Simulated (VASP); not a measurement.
# MgNiGe: structure and properties in VASP, part 5 of 6

What structure and properties does PBEsol give MgNiGe, and how near are they to the measured ones? The start is a cell from a database of measured crystal structures.

VASP 6.6.1; PBEsol, spin-polarised from a ferromagnetic start; plane waves and PAW (Mg, Ni, Ge_d).

So far. Step 3 (Second relaxation): It ends with a largest force of 0.009 eV/Å and a pressure of 0.04 GPa. The volume moved by under 0.01 %: the run met its threshold at the first step. Step 4 (Density, ELF and potential (PBEsol)): In this run the pressure is 0.15 GPa, small enough to go on. The relaxed cell has a, b, c = 6.410, 4.042, 6.855 Å (conventional setting).

## 5. Bands along the symmetry lines (PBEsol)

The mesh alone shows little of the dispersion and can miss band extrema, so KPOINTS_OPT adds a path through the symmetry points after the self-consistent cycle.

Input file INCAR:

```
SYSTEM = MgNiGe
PREC = Accurate
ENCUT = 410
EDIFF = 1E-06
NELM = 100
ISMEAR = 1
SIGMA = 0.2
LREAL = .FALSE.
ALGO = Normal
GGA = PS
NBANDS = 89
ISPIN = 2
MAGMOM = 0 0 0 0 1 1 1 1 0 0 0 0
LASPH = .TRUE.
LMAXMIX = 4
LORBIT = 11
LWAVE = .FALSE.
LCHARG = .FALSE.
KPAR = 8
```

Input file POSCAR:

```
MgNiGe
1.0
    6.4101515334      0.0000000000      0.0000000000
    0.0000000000      4.0424247051      0.0000000000
    0.0000000000      0.0000000000      6.8550232309
Mg Ni Ge
4 4 4
Direct
    0.0031147935      0.2500000000      0.6876048186
    0.4968852065      0.7500000000      0.1876048186
    0.5031147935      0.2500000000      0.8123951814
    0.9968852065      0.7500000000      0.3123951814
    0.3444857054      0.2500000000      0.4446750486
    0.1555142946      0.7500000000      0.9446750486
    0.8444857054      0.2500000000      0.0553249514
    0.6555142946      0.7500000000      0.5553249514
    0.2088010428      0.2500000000      0.1180944017
    0.2911989572      0.7500000000      0.6180944017
    0.7088010428      0.2500000000      0.3819055983
    0.7911989572      0.7500000000      0.8819055983
```

Input file KPOINTS:

```
Automatic mesh
0
Gamma
4 7 4
0 0 0
```

Input file KPOINTS_OPT:

```
Line mode
12
Line-mode
Reciprocal
  0.00000000   0.00000000   0.00000000 GAMMA
  0.00000000  -0.50000000   0.00000000 X

  0.00000000  -0.50000000   0.00000000 X
 -0.50000000  -0.50000000   0.00000000 S

 -0.50000000  -0.50000000   0.00000000 S
 -0.50000000   0.00000000   0.00000000 Y

 -0.50000000   0.00000000   0.00000000 Y
  0.00000000   0.00000000   0.00000000 GAMMA

  0.00000000   0.00000000   0.00000000 GAMMA
  0.00000000   0.00000000  -0.50000000 Z

  0.00000000   0.00000000  -0.50000000 Z
  0.00000000  -0.50000000  -0.50000000 U

  0.00000000  -0.50000000  -0.50000000 U
 -0.50000000  -0.50000000  -0.50000000 R

 -0.50000000  -0.50000000  -0.50000000 R
 -0.50000000   0.00000000  -0.50000000 T

 -0.50000000   0.00000000  -0.50000000 T
  0.00000000   0.00000000  -0.50000000 Z

 -0.50000000   0.00000000   0.00000000 Y
 -0.50000000   0.00000000  -0.50000000 T

  0.00000000  -0.50000000  -0.50000000 U
  0.00000000  -0.50000000   0.00000000 X

 -0.50000000  -0.50000000   0.00000000 S
 -0.50000000  -0.50000000  -0.50000000 R
```

Potentials, in the order of the species: Mg, Ni and Ge_d (PBE family, release 64).

Run with:

```console
$ mpirun -np 8 vasp_std
```

Log:

```text
[... set-up lines as in an earlier step ...]
 entering main loop
       N       E                     dE             d eps       ncg     rms          rms(c)
DAV:   1     0.100600021257E+04    0.10060E+04   -0.33350E+04 16620   0.230E+03
DAV:   2     0.151314569717E+03   -0.85469E+03   -0.77346E+03 12816   0.664E+02
DAV:   3    -0.463478041996E+02   -0.19766E+03   -0.18768E+03 13124   0.173E+02
DAV:   4    -0.616067112775E+02   -0.15259E+02   -0.15097E+02 14612   0.552E+01
DAV:   5    -0.619731337523E+02   -0.36642E+00   -0.36621E+00 14574   0.971E+00    0.261E+01
DAV:   6    -0.774473956820E+02   -0.15474E+02   -0.75366E+01 17781   0.831E+01    0.421E+01
DAV:   7    -0.570301427423E+02    0.20417E+02   -0.28355E+01 14757   0.518E+01    0.770E+00
DAV:   8    -0.562763659744E+02    0.75378E+00   -0.43780E+00 17223   0.170E+01    0.479E+00
DAV:   9    -0.560973649754E+02    0.17900E+00   -0.12380E+00 15529   0.749E+00    0.135E+00
DAV:  10    -0.560947978210E+02    0.25672E-02   -0.88395E-02 14618   0.208E+00    0.570E-01
DAV:  11    -0.560934209705E+02    0.13769E-02   -0.72651E-03 16908   0.392E-01    0.333E-01
DAV:  12    -0.560931434154E+02    0.27756E-03   -0.74164E-04 16315   0.138E-01    0.235E-01
DAV:  13    -0.560928025058E+02    0.34091E-03   -0.29867E-04 17091   0.148E-01    0.878E-02
DAV:  14    -0.560927730683E+02    0.29438E-04   -0.10792E-04 17854   0.593E-02    0.297E-02
DAV:  15    -0.560927722548E+02    0.81347E-06   -0.11730E-05 14393   0.164E-02    0.130E-02
DAV:  16    -0.560927717593E+02    0.49556E-06   -0.10301E-06  8560   0.735E-03
   1 F= -.56092772E+02 E0= -.56093399E+02  d E =0.188099E-02  mag=    -0.0002
 Start KPOINTS_OPT (optional k-point list driver)
k-point batch [1-36\144]
       N       E                     dE             ncg
DAV:   1     0.199688147122E+05   -0.51341E+05    16684
DAV:   2    -0.102078921661E+05   -0.30177E+05    12816
DAV:   3    -0.171731050749E+05   -0.69652E+04    13281
DAV:   4    -0.176905964985E+05   -0.51749E+03    14767
DAV:   5    -0.177034313716E+05   -0.12835E+02    14728
DAV:   6    -0.177038993096E+05   -0.46794E+00    19167
DAV:   7    -0.177039041561E+05   -0.48465E-02    16791
DAV:   8    -0.177039042546E+05   -0.98493E-04    19230
DAV:   9    -0.177039042561E+05   -0.15517E-05    10179
DAV:  10    -0.177039042565E+05   -0.34692E-06     8876
[...]
k-point batch [109-144\144]
       N       E                     dE             ncg
DAV:   1     0.198854546979E+05   -0.61482E+05    16611
DAV:   2    -0.101350656897E+05   -0.30021E+05    12816
DAV:   3    -0.171047860170E+05   -0.69697E+04    13160
DAV:   4    -0.176190491053E+05   -0.51426E+03    14959
DAV:   5    -0.176317617404E+05   -0.12713E+02    14926
DAV:   6    -0.176322190086E+05   -0.45727E+00    19078
DAV:   7    -0.176322239916E+05   -0.49830E-02    16968
DAV:   8    -0.176322241016E+05   -0.10999E-03    19175
DAV:   9    -0.176322241032E+05   -0.16120E-05    10372
DAV:  10    -0.176322241035E+05   -0.34230E-06     8983
```

Elapsed: 6.3 min, on 8 MPI ranks of Intel Xeon Platinum 8259CL at 2.50GHz (Skylake/Cascade Lake), shared host; peak memory 8.6 GiB; 50 min of CPU time.

From OUTCAR (step 5):

```text
   k-points           NKPTS =     36   k-points in BZ     NKDIM =     36   number of bands    NBANDS=     89

   NELECT =     104.0000    total number of electrons

 E-fermi :   6.7953

 spin component 1
 k-point     1 :       0.0000    0.0000    0.0000
  band No.  band energies     occupation
    ...
     46       5.1051      1.00000
     47       5.1865      1.00000
     48       5.1898      1.00000
     49       5.3443      1.00000
     50       6.1305      1.00001
     51       7.6315     -0.00000
     52       7.7482     -0.00000
     53       8.0266     -0.00000
     54       8.5135     -0.00000
     55       9.2348     -0.00000
    ...

 k-point     2 :       0.2500    0.0000    0.0000
  band No.  band energies     occupation
    ...
     46       5.0685      1.00000
     47       5.1886      1.00000
     48       5.4881      1.00000
     49       5.5250      1.00000
     50       6.7271      0.77093
     51       6.8985      0.12124
     52       8.2093     -0.00000
     53       8.3142     -0.00000
     54       8.3676     -0.00000
     55       8.6513     -0.00000
    ...

  Total        0.0178766      0.0318659      0.0258180      0.0000000      0.0000000      0.0000000
  in kB        0.1612415      0.2874203      0.2328702      0.0000000      0.0000000      0.0000000
  external PRESSURE =       0.2271773 kB  Pullay stress =       0.0000000 kB

 POSITION                                       TOTAL-FORCE (eV/Angst)
 -----------------------------------------------------------------------------------
      0.01997      1.01061      4.71355        -0.000282     -0.000000      0.008642
      3.18511      3.03182      1.28604         0.000282     -0.000000      0.008642
      3.22504      1.01061      5.56899        -0.000282      0.000000     -0.008642
      6.39019      3.03182      2.14148         0.000282     -0.000000     -0.008642
      2.20821      1.01061      3.04826         0.000907      0.000000     -0.005541
      0.99687      3.03182      6.47577        -0.000907      0.000000     -0.005541
      5.41328      1.01061      0.37925         0.000907     -0.000000      0.005541
      4.20195      3.03182      3.80677        -0.000907     -0.000000      0.005541
      1.33845      1.01061      0.80954        -0.000251     -0.000000     -0.000645
      1.86663      3.03182      4.23705         0.000251      0.000000     -0.000645
      4.54352      1.01061      2.61797        -0.000251     -0.000000      0.000645
      5.07171      3.03182      6.04548         0.000251      0.000000      0.000645
 -----------------------------------------------------------------------------------
    total drift:                                0.000000      0.000000     -0.000000

  FREE ENERGIE OF THE ION-ELECTRON SYSTEM (eV)
  ---------------------------------------------------
  free  energy   TOTEN  =       -56.0927717593 eV

  energy  without entropy=      -56.0946527482  energy(sigma->0) =      -56.09339876

[... 9 parts as in an earlier step ...]

[... 13 further parts left out ...]
```

Spin-orbit coupling is off here; it would split degenerate levels.

Numbers from this step:

```
SCF cycles : 16
bands      : 89
pressure   : 0.02272 GPa
```

Both spin channels agree. The electronic bands at the labelled points (eV, zero at the Fermi level; # counts the bands kept):

```
          point    #27    #28    #29    #30    #31    #32   #33   #34
              Γ  -1.45  -0.66   0.84   0.95   1.23   1.72  2.44  2.46
0.45 of the way  -1.29  -1.07  -0.64  -0.35  -0.27   1.04  1.39  2.14
              X  -1.64  -1.64  -0.94  -0.94  -0.28  -0.28  0.16  0.16
0.45 of the way  -1.50  -1.50  -1.04  -1.04  -0.30  -0.30  0.73  0.73
              S  -1.14  -1.14  -1.14  -1.14   0.45   0.45  0.45  0.45
0.55 of the way  -0.73  -0.73  -0.10  -0.10   0.32   0.32  1.27  1.27
              Y  -0.68  -0.68   1.13   1.13   1.90   1.90  2.09  2.09
0.55 of the way  -1.31  -0.16   0.18   1.38   1.47   1.66  1.86  2.34
              Γ  -1.45  -0.66   0.84   0.95   1.23   1.72  2.44  2.46
0.45 of the way  -1.13  -0.46   0.42   0.43   1.02   1.75  1.77  2.41
              Z  -0.59  -0.59   0.05   0.05   1.26   1.26  1.67  1.67
0.45 of the way  -1.30  -1.30  -0.40  -0.40   0.47   0.47  0.95  0.95
              U  -1.42  -1.42  -1.21  -1.21  -0.16  -0.16  0.76  0.76
0.45 of the way  -1.13  -1.13  -0.92  -0.92   0.28   0.28  0.49  0.49
              R  -0.49  -0.49  -0.49  -0.49   0.44   0.44  0.44  0.44
0.45 of the way  -0.91  -0.91  -0.87  -0.87   0.09   0.09  1.05  1.05
              T  -0.45  -0.45  -0.37  -0.37   1.07   1.07  1.07  1.07
0.55 of the way  -0.51  -0.51  -0.26  -0.26   1.41   1.41  1.63  1.63
              Z  -0.59  -0.59   0.05   0.05   1.26   1.26  1.67  1.67
      jump to Y  -0.68  -0.68   1.13   1.13   1.90   1.90  2.09  2.09
0.45 of the way  -0.57  -0.57   0.62   0.62   1.24   1.24  1.61  1.61
              T  -0.45  -0.45  -0.37  -0.37   1.07   1.07  1.07  1.07
      jump to U  -1.42  -1.42  -1.21  -1.21  -0.16  -0.16  0.76  0.76
0.45 of the way  -1.46  -1.46  -1.09  -1.09  -0.11  -0.11  0.35  0.35
              X  -1.64  -1.64  -0.94  -0.94  -0.28  -0.28  0.16  0.16
      jump to S  -1.14  -1.14  -1.14  -1.14   0.45   0.45  0.45  0.45
```

Of the projections kept (Mg, Ni, Ge), the largest for each band there; the rest of the weight can lie on other orbitals:

```
point      #27      #28      #29      #30      #31      #32      #33      #34
    Γ  Ni 0.96  Ni 0.84  Ni 0.55  Ni 0.64  Ni 0.56  Ni 0.67  Ge 0.54  Ni 0.52
    X  Ni 0.97  Ni 0.97  Ni 0.87  Ni 0.87  Ni 0.84  Ni 0.84  Ni 0.66  Ni 0.66
    S  Ni 0.89  Ni 0.89  Ni 0.89  Ni 0.89  Ni 0.62  Ni 0.62  Ni 0.62  Ni 0.62
    Y  Ni 0.76  Ni 0.76  Ni 0.63  Ni 0.63  Ni 0.49  Ni 0.49  Ni 0.55  Ni 0.55
    Γ  Ni 0.96  Ni 0.84  Ni 0.55  Ni 0.64  Ni 0.56  Ni 0.67  Ge 0.54  Ni 0.52
    Z  Ni 0.75  Ni 0.75  Ni 0.66  Ni 0.66  Ni 0.54  Ni 0.54  Ni 0.52  Ni 0.52
```

There is no gap at this level.

## 6. Density of states (PBEsol)

A density of states needs more k-points than a total energy; ISMEAR = -5 takes tetrahedra, and LORBIT projects the states on the PAW spheres. The mesh is finer than in the run before.

INCAR: that of step 5 with these lines changed.

```diff
@@ -5,3 +5,3 @@
 NELM = 100
-ISMEAR = 1
+ISMEAR = -5
 SIGMA = 0.2
@@ -19 +19,2 @@
 KPAR = 8
+NEDOS = 2001
```

POSCAR is that of step 5.

Input file KPOINTS:

```
Automatic mesh
0
Gamma
6 10 6
0 0 0
```

Run with:

```console
$ mpirun -np 8 vasp_std
```

Log:

```text
[... set-up lines as in an earlier step ...]
 entering main loop
       N       E                     dE             d eps       ncg     rms          rms(c)
DAV:   1     0.100833014956E+04    0.10083E+04   -0.33313E+04 44493   0.229E+03
DAV:   2     0.152444705613E+03   -0.85589E+03   -0.77348E+03 34176   0.669E+02
DAV:   3    -0.462104899352E+02   -0.19866E+03   -0.18875E+03 34884   0.173E+02
DAV:   4    -0.616089415586E+02   -0.15398E+02   -0.15235E+02 39242   0.555E+01
DAV:   5    -0.619794259101E+02   -0.37048E+00   -0.37022E+00 39102   0.977E+00    0.261E+01
DAV:   6    -0.774799663252E+02   -0.15501E+02   -0.76054E+01 47477   0.832E+01    0.422E+01
DAV:   7    -0.570356658935E+02    0.20444E+02   -0.28343E+01 39215   0.518E+01    0.771E+00
DAV:   8    -0.562792660141E+02    0.75640E+00   -0.44041E+00 45883   0.170E+01    0.481E+00
DAV:   9    -0.561009168180E+02    0.17835E+00   -0.12456E+00 41660   0.753E+00    0.132E+00
DAV:  10    -0.560968232545E+02    0.40936E-02   -0.88418E-02 39080   0.204E+00    0.580E-01
DAV:  11    -0.560954512138E+02    0.13720E-02   -0.70658E-03 45548   0.369E-01    0.329E-01
DAV:  12    -0.560951487143E+02    0.30250E-03   -0.70568E-04 43399   0.138E-01    0.232E-01
DAV:  13    -0.560947790568E+02    0.36966E-03   -0.33845E-04 44928   0.159E-01    0.785E-02
DAV:  14    -0.560947529475E+02    0.26109E-04   -0.98272E-05 46980   0.522E-02    0.289E-02
DAV:  15    -0.560947509599E+02    0.19876E-05   -0.91265E-06 38512   0.154E-02    0.123E-02
DAV:  16    -0.560947500646E+02    0.89524E-06   -0.99325E-07 22148   0.747E-03
   1 F= -.56094750E+02 E0= -.56094750E+02  d E =0.000000E+00  mag=    -0.0001
 -----------------------------------------------------------------------------
|                                                                             |
|           W    W    AA    RRRRR   N    N  II  N    N   GGGG   !!!           |
|           W    W   A  A   R    R  NN   N  II  NN   N  G    G  !!!           |
|           W    W  A    A  R    R  N N  N  II  N N  N  G       !!!           |
|           W WW W  AAAAAA  RRRRR   N  N N  II  N  N N  G  GGG   !            |
|           WW  WW  A    A  R   R   N   NN  II  N   NN  G    G                |
|           W    W  A    A  R    R  N    N  II  N    N   GGGG   !!!           |
|                                                                             |
|     Tetrahedron method does not include variations of the Fermi             |
|     occupations, so forces and stress will be inaccurate. We suggest        |
|     using a different smearing scheme ISMEAR = 1 or 2 for metals in         |
|     relaxations.                                                            |
|                                                                             |
 -----------------------------------------------------------------------------
```

Elapsed: 4.8 min, on 8 MPI ranks; peak memory 11 GiB; 38 min of CPU time.

OUTCAR, selected parts (step 6):

```text
   k-points           NKPTS =     96   k-points in BZ     NKDIM =     96   number of bands    NBANDS=     89

   NELECT =     104.0000    total number of electrons

 E-fermi :   6.7884

 spin component 1
 k-point     1 :       0.0000    0.0000    0.0000
  band No.  band energies     occupation
    ...
     46       5.1009      1.00000
     47       5.1840      1.00000
     48       5.1866      1.00000
     49       5.3394      1.00000
     50       6.1273      1.00000
     51       7.6328     -0.09629
     52       7.7494      0.00000
     53       8.0253      0.00000
     54       8.5135      0.00000
     55       9.2330      0.00000
    ...

 k-point     2 :       0.1667    0.0000    0.0000
  band No.  band energies     occupation
    ...
     46       5.0835      1.00000
     47       5.2540      1.00000
     48       5.2786      1.00000
     49       5.3836      1.00000
     50       6.4083      1.00000
     51       7.1751     -0.05286
     52       8.1088      0.00000
     53       8.1210      0.00000
     54       8.5374      0.00000
     55       8.8483      0.00000
    ...

  Total        0.0271743      0.0808854     -0.0633022      0.0000000      0.0000000      0.0000000
  in kB        0.2451039      0.7295606     -0.5709658      0.0000000      0.0000000      0.0000000
  external PRESSURE =       0.1345662 kB  Pullay stress =       0.0000000 kB

 POSITION                                       TOTAL-FORCE (eV/Angst)
 -----------------------------------------------------------------------------------
      0.01997      1.01061      4.71355         0.003141     -0.000000      0.013028
      3.18511      3.03182      1.28604        -0.003141     -0.000000      0.013028
      3.22504      1.01061      5.56899         0.003141      0.000000     -0.013028
      6.39019      3.03182      2.14148        -0.003141      0.000000     -0.013028
      2.20821      1.01061      3.04826         0.007936      0.000000      0.016407
      0.99687      3.03182      6.47577        -0.007936     -0.000000      0.016407
      5.41328      1.01061      0.37925         0.007936      0.000000     -0.016407
      4.20195      3.03182      3.80677        -0.007936      0.000000     -0.016407
      1.33845      1.01061      0.80954        -0.001425      0.000000     -0.002448
      1.86663      3.03182      4.23705         0.001425     -0.000000     -0.002448
      4.54352      1.01061      2.61797        -0.001425      0.000000      0.002448
      5.07171      3.03182      6.04548         0.001425      0.000000      0.002448
 -----------------------------------------------------------------------------------
    total drift:                                0.000000      0.000000     -0.000000

  FREE ENERGIE OF THE ION-ELECTRON SYSTEM (eV)
  ---------------------------------------------------
  free  energy   TOTEN  =       -56.0947500646 eV

  energy  without entropy=      -56.0947500646  energy(sigma->0) =      -56.09475006

[... 8 parts as in an earlier step ...]

[... 13 further parts left out ...]
```

With tetrahedra the forces and stress of a metal are not exact derivatives of the energy.

This step gave:

* irreducible k-points: 96
* free energy (TOTEN): -56.0948 eV
* Fermi energy: 6.788 eV
* pressure: 0.01346 GPa
* DOS at the Fermi level: 4.865 states/eV/cell

The density of states has structure finer than the step of the table below, so its rows give means over 0.5 eV, whole bins alone (the curve runs from -12.0 to 1.91 eV). Peaks (eV: height): total -3.37: 16.9, -2.40: 22.9, -2.05: 30.6, -1.70: 27.8; Ni d -2.66: 9.69, -2.40: 18.4, -2.05: 26.6, -1.70: 22.7; Ge p -5.47: 1.31, -3.37: 2.66, -3.10: 2.24, -2.75: 1.66; Ni p -3.37: 0.538, -3.10: 0.467, -1.70: 0.519, -0.99: 0.536; Ni s -10.48: 0.283, -5.47: 0.785, -4.33: 0.297, -2.13: 0.354.

States under -12.0 eV and over 1.9 eV are left out; both spin channels agree and are summed. Table of density of states by energy, zero at the Fermi level; means over each step; 7 of 8 lines; values in states/eV/cell:

```
energy (eV)    total     Ni d     Ge p     Ni p     Ni s     Mg p    Ge s
      -11.5    0.352   3.7e-4  0.00125  0.00213   0.0518   5.5e-4   0.141
      -11.0     1.24  0.00515  0.00900   0.0167    0.169  0.00524   0.510
      -10.5     2.10   0.0189   0.0225   0.0473    0.263   0.0152   0.911
      -10.0     2.35   0.0402   0.0264   0.0790    0.237   0.0225    1.09
       -9.5     3.50    0.109   0.0292    0.159    0.199   0.0345    1.75
       -9.0     5.67    0.272   0.0250    0.333    0.113   0.0439    3.11
       -8.5    0.768   0.0436  0.00338   0.0506  0.00616  0.00370   0.439
       -8.0        0        0        0        0        0        0       0
       -7.5        0        0        0        0        0        0       0
       -7.0        0        0        0        0        0        0       0
       -6.5  0.00519   3.1e-4   9.4e-4   1.5e-4   7.4e-4   5.0e-5  1.1e-4
       -6.0     1.66    0.111    0.307   0.0608    0.218   0.0174  0.0367
       -5.5     5.79    0.574     1.08    0.240    0.624   0.0708   0.169
       -5.0     4.66    0.768    0.850    0.178    0.390   0.0662   0.198
       -4.5     4.02    0.987    0.724    0.165    0.220   0.0586   0.159
       -4.0     5.53     1.63     1.00    0.241    0.233    0.118  0.0848
       -3.5     10.1     4.89     1.63    0.351    0.160    0.156  0.0403
       -3.0     11.4     6.81     1.56    0.341    0.114    0.107  0.0203
       -2.5     15.9     12.1    0.937    0.221   0.0853   0.0999  0.0152
       -2.0     24.1     20.6    0.331    0.192    0.252   0.0970  0.0438
       -1.5     14.1     10.6    0.462    0.412    0.186    0.118  0.0824
       -1.0     7.27     4.24    0.568    0.435    0.147   0.0902  0.0944
       -0.5     5.06     2.52    0.539    0.364   0.0941   0.0753  0.0913
        0.0     4.88     2.17    0.681    0.306   0.0897   0.0700   0.101
        0.5     4.36     1.57    0.777    0.315   0.0684   0.0633  0.0961
        1.0     4.18     1.33    0.848    0.277   0.0614   0.0594   0.111
        1.5     3.11    0.889    0.667    0.182   0.0547   0.0459  0.0794
```

The finer mesh and the other smearing move the Fermi level by -0.01 eV from the 4×7×4 run, a small shift, which tests the Fermi level alone. Of the states within 0.3 eV of the Fermi level, the largest shares in the PAW spheres are Ni d 45 %, Ge p 14 % and Ni p 6 %. The rest lies in smaller channels or between the spheres.

(Part 5 of 6 ends here.)

[Lines on the potential files, build, host, timing and source positions are cut from VASP's logs without a mark.]

[Logs are printed without paths, hosts, clocks, repeated set-up lines and the standing remarks that a program may print on its own settings, such as how far it seeks lower states.]

[Hosts, paths, dates, database ids (printed as entryN), source tags and the programs' standing remarks are cut or masked in the printed files.]

[A measured line is paired with the nearest computed mode of its activity, which favours agreement.]

[In band tables of VASP the shares of atoms and orbitals are scaled to a sum of 1 inside the atoms' spheres.]
